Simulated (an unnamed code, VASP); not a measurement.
## Cross-check of B3H7N (P2_1/c) between VASP and the unnamed code

One calculation is typed for both programs; each brings its own data sets. How far apart do they land? The cell is taken from a series of runs on this material, whose earlier steps may have relaxed, scaled, displaced or heated it; both programs get it as it stands.

Method: plane waves, with VASP 6.6.1 beside it; PBE, in the unnamed code.

## (1) Set-up

The cell holds 132 atoms: 36 B, 84 H and 12 N. Its edges and angles: a = 9.997 Å, b = 14.472 Å, c = 10.935 Å, α = 90.0°, β = 120.6°, γ = 90.0°. It derives from B3H7N (P2_1/c), repeated 1×3×1. As first built, before any earlier steps moved the atoms or strained the cell (in the runner's words): B3H7N, space group P2_1/c, measured structure (Crystallography Open Database), 1 x 3 x 1 conventional cells; every coordinate displaced by a Gaussian of 0.03 A; bonds to H set to neutron lengths (C-H 1.089, N-H 1.015, O-H 0.983, B-H 1.19 A) where the measured ones are shorter Then every atom was moved at random, 0.03 A r.m.s. a Cartesian component (hydrogen 0.6 of that).

## (2) VASP: single point, PBE

A single point takes one fixed geometry, so differences don't come from the geometry; what else differs is listed under the comparison.

Lines of VASP's logs that name or quote its potential files are left out.

Input file INCAR:

```
SYSTEM = B3H7N
PREC = Accurate
ENCUT = 600
EDIFF = 1E-06
NELM = 120
ISMEAR = -1
SIGMA = 0.05
LREAL = Auto
ALGO = Normal
GGA = PE
NBANDS = 218
LORBIT = 11
LWAVE = .FALSE.
LCHARG = .FALSE.
ISIF = 2
LASPH = .TRUE.
GGA_COMPAT = .FALSE.
```

Input file POSCAR:

```
B3H7N
1.0
    9.9970000000      0.0000000000      0.0000000000
    0.0000000000     14.4720000000      0.0000000000
   -5.5689200000      0.0000000000      9.4102400000
B H N
36 84 12
Direct
    0.1303500000      0.2274300000      0.9415600000
    0.8622200000      0.0600800000      0.5696700000
    0.8733800000      0.1039100000      0.0655400000
    0.1260000000      0.2685800000      0.4416100000
    0.3039700000      0.1802800000      0.0600300000
    0.6891000000      0.0134200000      0.4361300000
    0.7009900000      0.1515500000      0.9404000000
    0.3073400000      0.3212700000      0.5696100000
    0.2815600000      0.2339100000      0.8933100000
    0.7061900000      0.0550900000      0.5957700000
    0.7145700000      0.1049100000      0.1025300000
    0.2925000000      0.2736000000      0.4037800000
    0.1317100000      0.5630800000      0.9418000000
    0.8684600000      0.3982600000      0.5608100000
    0.8735200000      0.4437600000      0.0597100000
    0.1383400000      0.6027400000      0.4411600000
    0.3132100000      0.5179600000      0.0655000000
    0.6896000000      0.3467400000      0.4352700000
    0.6904100000      0.4870800000      0.9320800000
    0.3065700000      0.6503600000      0.5687900000
    0.2918300000      0.5583500000      0.9044700000
    0.7122600000      0.3922300000      0.6006400000
    0.7134000000      0.4368800000      0.1032800000
    0.2873500000      0.6098700000      0.3994700000
    0.1276900000      0.8977400000      0.9337800000
    0.8772900000      0.7278900000      0.5675800000
    0.8772000000      0.7742500000      0.0633300000
    0.1360500000      0.9358500000      0.4382900000
    0.3073700000      0.8447000000      0.0625500000
    0.6938900000      0.6817100000      0.4389000000
[... 96 atom lines left out ...]
    0.7303800000      0.5167200000      0.1953000000
    0.2757000000      0.3614500000      0.2987700000
    0.2845700000      0.8187200000      0.8010100000
    0.7106100000      0.9731300000      0.6999600000
    0.7282100000      0.8554000000      0.2011800000
    0.2825300000      0.6904500000      0.2972300000
```

Input file KPOINTS:

```
Automatic mesh
0
Gamma
1 1 1
0 0 0
```

PAW data sets: B, H and N (PBE family, release 64).

On the command line:

```sh
$ export OMP_NUM_THREADS=3
$ mpirun -np 1 vasp_gam
```

Numbers of over 12 decimals in the logs are rounded to 6 here.

The program printed:

```text
[banner, memory and clock lines left out]
running    1 mpi-ranks, on    1 nodes
[...]
Offloading initialized ...    1 GPUs detected
[...]
LDA part: xc-table for (Slater+PW92), standard interpolation
 POSCAR, INCAR and KPOINTS ok, starting setup
[...]
entering main loop
       N       E                     dE             d eps       ncg     rms          rms(c)
DAV:   1     0.160214107400E+04    0.16021E+04   -0.12196E+05   436   0.114E+03
DAV:   2    -0.353949910222E+03   -0.19561E+04   -0.17972E+04   664   0.235E+02
DAV:   3    -0.610758638470E+03   -0.25681E+03   -0.24963E+03   536   0.846E+01
DAV:   4    -0.618086406250E+03   -0.73278E+01   -0.72696E+01   520   0.152E+01
[...]
DAV:  31    -0.556891827936E+03   -0.10933E-04   -0.57753E-05   512   0.122E-02    0.366E-02
DAV:  32    -0.556891830172E+03   -0.22366E-05   -0.11221E-05   488   0.559E-03    0.236E-02
DAV:  33    -0.556891830224E+03   -0.51476E-07   -0.42463E-06   344   0.327E-03
   1 F= -.55689183E+03 E0= -.55656426E+03  d E =-.655147E+00
```

Hardware: 1 × NVIDIA H100 80GB HBM3 (shared with other runs) with 1 MPI rank × 3 threads of AMD EPYC 7R13 (Zen 3), shared host.

OUTCAR, selected parts (step 2):

```text
  FREE ENERGIE OF THE ION-ELECTRON SYSTEM (eV)
  ---------------------------------------------------
  free  energy   TOTEN  =      -556.8918302239 eV

  energy  without entropy=     -556.2366835283  energy(sigma->0) =     -556.56425688
```

The k-mesh is coarse for a metal.

The run ends at a pressure of -0.12 GPa, with forces up to 7.1 eV/Å.

## (3) the unnamed code: single point, PBE

The unnamed code runs on its default PAW (the set named soft_2) files.

The same cell, functional, mesh and smearing now go to the unnamed code, which takes its cutoff from its data sets.

Input file input.yaml:

```yaml
crystal:
  lattice:
    - [9.997, 0.0, 0.0]
    - [0.0, 14.472, 0.0]
    - [-5.56892, 0.0, 9.41024]
  atoms:
    - { symbol: B, position: [0.13035, 0.22743, 0.94156] }
    - { symbol: B, position: [0.86222, 0.06008, 0.56967] }
    - { symbol: B, position: [0.87338, 0.10391, 0.06554] }
    - { symbol: B, position: [0.126, 0.26858, 0.44161] }
    - { symbol: B, position: [0.30397, 0.18028, 0.06003] }
    - { symbol: B, position: [0.6891, 0.01342, 0.43613] }
    - { symbol: B, position: [0.70099, 0.15155, 0.9404] }
    - { symbol: B, position: [0.30734, 0.32127, 0.56961] }
    - { symbol: B, position: [0.28156, 0.23391, 0.89331] }
    - { symbol: B, position: [0.70619, 0.05509, 0.59577] }
    - { symbol: B, position: [0.71457, 0.10491, 0.10253] }
    - { symbol: B, position: [0.2925, 0.2736, 0.40378] }
    - { symbol: H, position: [0.40709, 0.26366, 0.94865] }
    - { symbol: H, position: [0.59829, 0.10299, 0.55253] }
    - { symbol: H, position: [0.59074, 0.06809, 0.05149] }
    - { symbol: H, position: [0.40135, 0.23231, 0.44814] }
    - { symbol: H, position: [0.09422, 0.30215, 0.95891] }
    - { symbol: H, position: [0.91139, 0.13068, 0.54522] }
    - { symbol: H, position: [0.90981, 0.02946, 0.04491] }
    - { symbol: H, position: [0.08146, 0.20041, 0.45765] }
    - { symbol: H, position: [0.18645, 0.28292, 0.82164] }
    - { symbol: H, position: [0.81167, 0.11469, 0.67182] }
    - { symbol: H, position: [0.80656, 0.05699, 0.17047] }
    - { symbol: H, position: [0.18963, 0.2187, 0.3239] }
    - { symbol: H, position: [0.39316, 0.2326, 0.16283] }
    - { symbol: H, position: [0.60224, 0.06172, 0.33649] }
    - { symbol: H, position: [0.60753, 0.10524, 0.83382] }
    - { symbol: H, position: [0.39336, 0.26426, 0.66017] }
    - { symbol: H, position: [0.18871, 0.17897, 0.06697] }
    - { symbol: H, position: [0.81146, 0.0122, 0.43106] }
    - { symbol: H, position: [0.8191, 0.15502, 0.93862] }
    - { symbol: H, position: [0.18878, 0.31714, 0.56168] }
    - { symbol: H, position: [0.30075, 0.10257, 0.07457] }
    - { symbol: H, position: [0.6894, 0.26787, 0.42931] }
    - { symbol: H, position: [0.70192, 0.23002, 0.93411] }
    - { symbol: H, position: [0.30075, 0.06786, 0.56715] }
    - { symbol: H, position: [0.04317, 0.18151, 0.84521] }
    - { symbol: H, position: [0.95714, 0.01077, 0.65375] }
    - { symbol: H, position: [0.96314, 0.1531, 0.14992] }
    - { symbol: H, position: [0.03347, 0.3227, 0.344] }
    - { symbol: "N", position: [0.27725, 0.14669, 0.80439] }
    - { symbol: "N", position: [0.72526, 0.30868, 0.70242] }
    - { symbol: "N", position: [0.7271, 0.19035, 0.20392] }
    - { symbol: "N", position: [0.26892, 0.02165, 0.29744] }
    - { symbol: B, position: [0.13171, 0.56308, 0.9418] }
    - { symbol: B, position: [0.86846, 0.39826, 0.56081] }
    - { symbol: B, position: [0.87352, 0.44376, 0.05971] }
    - { symbol: B, position: [0.13834, 0.60274, 0.44116] }
    - { symbol: B, position: [0.31321, 0.51796, 0.0655] }
    - { symbol: B, position: [0.6896, 0.34674, 0.43527] }
    - { symbol: B, position: [0.69041, 0.48708, 0.93208] }
    - { symbol: B, position: [0.30657, 0.65036, 0.56879] }
    - { symbol: B, position: [0.29183, 0.55835, 0.90447] }
    - { symbol: B, position: [0.71226, 0.39223, 0.60064] }
    - { symbol: B, position: [0.7134, 0.43688, 0.10328] }
    - { symbol: B, position: [0.28735, 0.60987, 0.39947] }
    - { symbol: H, position: [0.40354, 0.60539, 0.94232] }
    - { symbol: H, position: [0.58872, 0.43547, 0.54663] }
    - { symbol: H, position: [0.58887, 0.40387, 0.04898] }
    - { symbol: H, position: [0.40337, 0.56095, 0.44931] }
    - { symbol: H, position: [0.08866, 0.63861, 0.95761] }
    - { symbol: H, position: [0.9104, 0.47028, 0.54427] }
    - { symbol: H, position: [0.90414, 0.36445, 0.03926] }
    - { symbol: H, position: [0.09813, 0.53498, 0.46329] }
    - { symbol: H, position: [0.1886, 0.61388, 0.82493] }
    - { symbol: H, position: [0.80537, 0.44714, 0.66922] }
    - { symbol: H, position: [0.80498, 0.38452, 0.17006] }
    - { symbol: H, position: [0.19211, 0.54954, 0.32752] }
    - { symbol: H, position: [0.3927, 0.56373, 0.15521] }
    - { symbol: H, position: [0.60935, 0.39445, 0.34349] }
    - { symbol: H, position: [0.61162, 0.42983, 0.83818] }
    - { symbol: H, position: [0.39102, 0.60199, 0.65997] }
    - { symbol: H, position: [0.18391, 0.5098, 0.06322] }
    - { symbol: H, position: [0.82098, 0.34651, 0.44174] }
    - { symbol: H, position: [0.81811, 0.48467, 0.93645] }
    - { symbol: H, position: [0.18954, 0.65559, 0.56301] }
    - { symbol: H, position: [0.30101, 0.4325, 0.06642] }
    - { symbol: H, position: [0.69395, 0.59922, 0.4337] }
    - { symbol: H, position: [0.69945, 0.5671, 0.94105] }
    - { symbol: H, position: [0.31017, 0.40384, 0.56868] }
    - { symbol: H, position: [0.0311, 0.51299, 0.84267] }
    - { symbol: H, position: [0.96275, 0.34701, 0.65389] }
    - { symbol: H, position: [0.96767, 0.48353, 0.14951] }
    - { symbol: H, position: [0.02914, 0.65565, 0.34717] }
    - { symbol: "N", position: [0.2788, 0.47812, 0.80374] }
    - { symbol: "N", position: [0.72683, 0.64344, 0.70594] }
    - { symbol: "N", position: [0.73038, 0.51672, 0.1953] }
    - { symbol: "N", position: [0.2757, 0.36145, 0.29877] }
    - { symbol: B, position: [0.12769, 0.89774, 0.93378] }
    - { symbol: B, position: [0.87729, 0.72789, 0.56758] }
    - { symbol: B, position: [0.8772, 0.77425, 0.06333] }
    - { symbol: B, position: [0.13605, 0.93585, 0.43829] }
    - { symbol: B, position: [0.30737, 0.8447, 0.06255] }
    - { symbol: B, position: [0.69389, 0.68171, 0.4389] }
    - { symbol: B, position: [0.69151, 0.82022, 0.93321] }
    - { symbol: B, position: [0.30436, 0.98362, 0.56223] }
    - { symbol: B, position: [0.28793, 0.89736, 0.89872] }
    - { symbol: B, position: [0.72587, 0.72845, 0.61806] }
    - { symbol: B, position: [0.71397, 0.77052, 0.10283] }
    - { symbol: B, position: [0.2867, 0.93633, 0.3986] }
    - { symbol: H, position: [0.40541, 0.93605, 0.95404] }
    - { symbol: H, position: [0.59518, 0.7702, 0.55156] }
    - { symbol: H, position: [0.58999, 0.72697, 0.04644] }
    - { symbol: H, position: [0.40188, 0.89703, 0.45182] }
    - { symbol: H, position: [0.09448, 0.96652, 0.95831] }
    - { symbol: H, position: [0.90641, 0.8, 0.54388] }
    - { symbol: H, position: [0.9072, 0.69999, 0.03851] }
    - { symbol: H, position: [0.09534, 0.86452, 0.4614] }
    - { symbol: H, position: [0.19223, 0.94483, 0.82738] }
    - { symbol: H, position: [0.81018, 0.7825, 0.676] }
    - { symbol: H, position: [0.81761, 0.72188, 0.18387] }
    - { symbol: H, position: [0.19161, 0.88344, 0.31997] }
    - { symbol: H, position: [0.38499, 0.89283, 0.15803] }
    - { symbol: H, position: [0.60122, 0.73197, 0.33733] }
    - { symbol: H, position: [0.61548, 0.77114, 0.83868] }
    - { symbol: H, position: [0.3849, 0.93681, 0.65884] }
    - { symbol: H, position: [0.18198, 0.84626, 0.06596] }
    - { symbol: H, position: [0.81865, 0.6779, 0.44036] }
    - { symbol: H, position: [0.81429, 0.8165, 0.93334] }
    - { symbol: H, position: [0.18216, 0.98984, 0.56262] }
    - { symbol: H, position: [0.3107, 0.7671, 0.07111] }
    - { symbol: H, position: [0.69137, 0.93418, 0.43476] }
    - { symbol: H, position: [0.68952, 0.90203, 0.93272] }
    - { symbol: H, position: [0.30685, 0.734, 0.56741] }
    - { symbol: H, position: [0.02851, 0.84404, 0.84175] }
    - { symbol: H, position: [0.9647, 0.67716, 0.65881] }
    - { symbol: H, position: [0.97261, 0.82302, 0.15957] }
    - { symbol: H, position: [0.03358, 0.98759, 0.34771] }
    - { symbol: "N", position: [0.28457, 0.81872, 0.80101] }
    - { symbol: "N", position: [0.71061, 0.97313, 0.69996] }
    - { symbol: "N", position: [0.72821, 0.8554, 0.20118] }
    - { symbol: "N", position: [0.28253, 0.69045, 0.29723] }
kpoints:
  mp_grid: { grid: [1, 1, 1] }
hamiltonian:
  xc: pbe
scf:
  occupations: { method: fermi_dirac, width: 0.05 }
output:
  forces: true
  eigenvalues: true
  populations: true
  stress: true
```

On the command line:

```sh
$ dft run input.yaml --threads 4 --pin off --max-ram 8192MiB --backend cpu --events-out ev --progress --plain --runs-dir out
```

The program printed:

```text
Engine: dft, x86_64-unknown-linux-gnu
Pseudopotentials: kind: paw
Pseudopotential: B, paw, valence charge 3, recommended cutoff 420 eV (normal), B.paw
Pseudopotential: H, paw, valence charge 1, recommended cutoff 420 eV (normal), H.paw
Pseudopotential: N, paw, valence charge 5, recommended cutoff 420 eV (normal), N.paw
Functional definition: PBE
  parameter kappa = 0.804
  parameter beta = 0.066725
  exchange = pbe_x(kappa = kappa, mu = beta*pi^2/3)
  correlation = pbe_c(beta = beta)
Crystal: 132 atoms, lattice volume = 1361.441 Å³
Basis set: ecut = 420 eV, 26687 PW (Γ), exchange–correlation on 144×200×150 points (8 copies of the dense FFT grid, shifted against one another)
Bands: 258, of which v1, the nominal top of the filled ones, is band 126 counted from 1 (125 counted from 0)
Symmetry: 1 space group operations
Space group: P1 (ITA 1), of the structure as read, at distance tolerance 1.1e-4 Å
k-points: 1
Non-local potential: B, projectors of the file, l = 0: 2, l = 1: 2, l = 2: 1
Non-local potential: H, projectors of the file, l = 0: 2, l = 1: 1
Non-local potential: N, projectors of the file, l = 0: 2, l = 1: 2, l = 2: 1
PAW form: soft (Blöchl's): semilocal exchange-correlation on the pseudo side does not see the compensation charge
PAW one-centre angular grid: B, 110 points (default); XC on 64 Gauss nodes
PAW one-centre angular grid: H, 110 points (default); XC on 64 Gauss nodes
PAW one-centre angular grid: N, 110 points (default); XC on 64 Gauss nodes
Initial density: superposition of atomic densities (neutral atoms: chi_scale 0, normalization atom), corrected by the library's trained network
Initial wavefunctions: pseudopotential atomic-orbital guess
Functional: x = pbe(κ = 0.804, μ = 0.219515), c = pbe(β = 0.066725)
SCF iter   1: F=—  HF=-11485.401928 eV  |F-HF|=—  |Δ(HF+E_count)|=         —  Δρ=2.70e-2  dr2=1.39e1  ethr=1.77e-3  ⟨swp⟩=5.0  Hψ=1088  notcnv=0  defer=96
preconditioner: auto → LDOS  [metal: Δε(μ)=0.038 eV  Ē_g=12.557 eV  σ=0.050 eV  W_gap=0.19  n_scr=200 (ndim 8)  ℏωp=16.0 eV  f_vac=0.056  D(μ)=64.43/eV (n_scr^D=576)  β→1.0]
SCF iter   2: F=—  HF=-11484.871733 eV  |F-HF|=—  |Δ(HF+E_count)|=   5.30e-1  Δρ=2.79e-2  dr2=1.26e1  ethr=1.77e-3  ⟨swp⟩=3.0  Hψ=450  notcnv=0  defer=105
SCF iter   3: F=—  HF=-11484.593338 eV  |F-HF|=—  |Δ(HF+E_count)|=   2.78e-1  Δρ=5.28e-3  dr2=6.26e-1  ethr=1.77e-3  ⟨swp⟩=2.0  Hψ=162  notcnv=0  defer=105
SCF iter   4: F=—  HF=-11484.581292 eV  |F-HF|=—  |Δ(HF+E_count)|=   1.20e-2  Δρ=3.74e-3  dr2=3.44e-1  ethr=2.48e-4  ⟨swp⟩=2.0  Hψ=162  notcnv=0  defer=105
SCF iter   5: F=—  HF=-11484.579008 eV  |F-HF|=—  |Δ(HF+E_count)|=   2.28e-3  Δρ=2.49e-3  dr2=1.32e-1  ethr=1.36e-4  ⟨swp⟩=1.0  Hψ=297  notcnv=0  defer=105
SCF iter   6: F=—  HF=-11484.576465 eV  |F-HF|=—  |Δ(HF+E_count)|=   2.54e-3  Δρ=1.63e-3  dr2=6.07e-2  ethr=5.24e-5  ⟨swp⟩=1.0  Hψ=149  notcnv=0  defer=105
SCF iter   7: F=—  HF=-11484.573222 eV  |F-HF|=—  |Δ(HF+E_count)|=   3.24e-3  Δρ=1.24e-3  dr2=2.13e-2  ethr=2.41e-5  ⟨swp⟩=1.0  Hψ=149  notcnv=0  defer=105
SCF iter   8: F=—  HF=-11484.571748 eV  |F-HF|=—  |Δ(HF+E_count)|=   1.47e-3  Δρ=6.08e-4  dr2=9.20e-3  ethr=8.44e-6  ⟨swp⟩=1.0  Hψ=149  notcnv=0  defer=105
SCF iter   9: F=—  HF=-11484.571504 eV  |F-HF|=—  |Δ(HF+E_count)|=   2.44e-4  Δρ=3.62e-4  dr2=1.66e-3  ethr=3.65e-6  ⟨swp⟩=1.0  Hψ=149  notcnv=0  defer=105
SCF iter  10: F=—  HF=-11484.571492 eV  |F-HF|=—  |Δ(HF+E_count)|=   1.16e-5  Δρ=1.38e-4  dr2=3.60e-4  ethr=6.58e-7  ⟨swp⟩=1.0  Hψ=149  notcnv=0  defer=105
SCF iter  11: F=—  HF=-11484.571458 eV  |F-HF|=—  |Δ(HF+E_count)|=   3.47e-5  Δρ=8.86e-5  dr2=1.23e-4  ethr=1.43e-7  ⟨swp⟩=1.0  Hψ=149  notcnv=0  defer=105
SCF iter  12: F=—  HF=-11484.571452 eV  |F-HF|=—  |Δ(HF+E_count)|=   6.02e-6  Δρ=4.87e-5  dr2=4.81e-5  ethr=4.89e-8  ⟨swp⟩=1.0  Hψ=149  notcnv=0  defer=105
SCF iter  13: F=—  HF=-11484.571703 eV  |F-HF|=—  |Δ(HF+E_count)|=   2.52e-4  Δρ=2.55e-5  dr2=1.18e-5  ethr=1.91e-8  ⟨swp⟩=1.0  Hψ=149  notcnv=0  defer=105
SCF iter  14: F=—  HF=-11484.571703 eV  |F-HF|=—  |Δ(HF+E_count)|=   5.39e-7  Δρ=2.37e-5  dr2=9.61e-6  ethr=4.70e-9  ⟨swp⟩=1.0  Hψ=149  notcnv=0  defer=105
SCF iter  15: F=—  HF=-11484.571702 eV  |F-HF|=—  |Δ(HF+E_count)|=   3.10e-7  Δρ=1.26e-5  dr2=2.62e-6  ethr=3.82e-9  ⟨swp⟩=1.0  Hψ=149  notcnv=0  defer=105
SCF iter  16: F=—  HF=-11484.571702 eV  |F-HF|=—  |Δ(HF+E_count)|=   1.97e-7  Δρ=6.12e-6  dr2=7.26e-7  ethr=1.04e-9  ⟨swp⟩=1.0  Hψ=149  notcnv=0  defer=105
SCF iter  17: F=—  HF=-11484.571702 eV  |F-HF|=—  |Δ(HF+E_count)|=  4.67e-10  Δρ=3.65e-6  dr2=2.55e-7  ethr=2.88e-10  ⟨swp⟩=1.0  Hψ=149  notcnv=0  defer=105
SCF iter  18: F=—  HF=-11484.571702 eV  |F-HF|=—  |Δ(HF+E_count)|=   1.11e-9  Δρ=2.73e-6  dr2=1.34e-7  ethr=3.97e-11  ⟨swp⟩=17.0  Hψ=1815  notcnv=0
[...]
atom  77  H      0.93828064     0.42209171     0.54510073
  atom  78  H     -0.80686530    -0.31635163    -0.33810628
  atom  79  H     -0.99388457     1.06823256    -0.72001940
  atom  80  H      0.53335429     0.04193086     0.46280904
  atom  81  H      0.09592577     0.55611598     1.12017715
  atom  82  H      0.23589667     0.32360984    -0.41247482
  atom  83  H      1.09089815     1.43487575     1.48530445
  atom  84  H      0.52126707    -0.90166352     1.17653778
  atom  85  N     -1.34516984     3.05563300     3.07097489
  atom  86  N      1.47324669     3.46636289    -2.90667892
  atom  87  N      0.99727045    -2.53918530    -2.37530735
  atom  88  N     -1.43304464    -3.67430089     3.34988266
  atom  89  B      0.04463146    -2.72619705    -0.92641686
  atom  90  B     -0.53006864    -0.78332974     0.08696517
  atom  91  B     -0.28281099     0.32214523     0.51669925
  atom  92  B     -1.58460214     0.82649300    -1.26299863
  atom  93  B     -0.37164019     1.16189791    -0.46734433
  atom  94  B     -0.98562057     0.28242989    -0.49042419
  atom  95  B     -0.37219473     0.59260542     0.83975487
  atom  96  B      0.62122624     1.20609297    -0.10100437
  atom  97  B      2.35967883    -5.69597079    -0.96753247
  atom  98  B     -3.95744756    -5.86646034    -0.75421678
  atom  99  B     -2.06564467     4.02046435     1.52393719
  atom 100  B      0.95069250     4.88853918    -2.17594654
[...]
atom 125  H      0.19665133     0.81279635     0.81095135
  atom 126  H      0.60501762    -0.07846075    -0.01061854
  atom 127  H      0.17274411    -0.23495993    -0.65849419
  atom 128  H      0.10158499    -0.58406736     0.60808720
  atom 129  N     -1.53476193     2.86603171     2.92452080
  atom 130  N      1.63849119     3.27627219    -3.10490848
  atom 131  N      1.24384161    -3.61867060    -3.16937165
  atom 132  N     -1.60428623    -3.30974401     3.13576510
  max |Σ_I F_I| component: 4.98e-5 eV/Å
--- Stress (GPa, compression-positive) ---
        5.158378      -0.261010       5.634206
       -0.261009      -1.745630       0.088318
        5.634205       0.088319      -3.614735
  P = ⅓ Tr σ = -0.0673 GPa (-0.673 kbar)
--- Band table (eV) ---
  k-point 0: bands = [... 122 lower, -1.8331, -1.8196, -1.8032, -1.7418, -1.7270, -1.6958, -1.6700, -1.6452, ... 128 higher]
--- Löwdin populations: 132 sites ---
  site symbol       q [e]
     0      B      3.1786
     1      B      3.2325
     2      B      3.1692
     3      B      3.1457
     4      B      3.2719
     5      B      3.3356
     6      B      3.3124
     7      B      3.2690
     8      B      3.1820
     9      B      3.1630
    10      B      3.1877
    11      B      3.1784
    12      H      0.8508
    13      H      0.8517
    14      H      0.8552
    15      H      0.8654
    16      H      0.9142
    17      H      0.9094
    18      H      0.9156
    19      H      0.9093
    20      H      0.7766
    21      H      0.7380
    22      H      0.7681
    23      H      0.7721
[...]
124      H      0.9579
   125      H      0.9352
   126      H      0.9460
   127      H      0.9526
   128      N      4.9697
   129      N      4.9953
   130      N      4.9770
   131      N      4.9990
  spilling = 0.017460 (of n_electrons = 252.000000)
```

Wall time 17 s (4 threads of Intel Xeon Platinum 8175M at 2.50GHz (Skylake/Cascade Lake), shared host); peak memory 1.5 GiB.

The run ends at a pressure of -0.07 GPa, with forces up to 7.1 eV/Å.

[end of part 1 of 2]

[Lines on the potential files, build, host, timing and source positions are cut from VASP's logs without a mark.]

[Logs are printed without paths, hosts, clocks, repeated set-up lines and the standing remarks that a program may print on its own settings, such as how far it seeks lower states.]

[Hosts, paths, dates, database ids (printed as entryN), source tags and the programs' standing remarks are cut or masked in the printed files.]

[VASP runs that did not converge can be left out without a line of their own.]
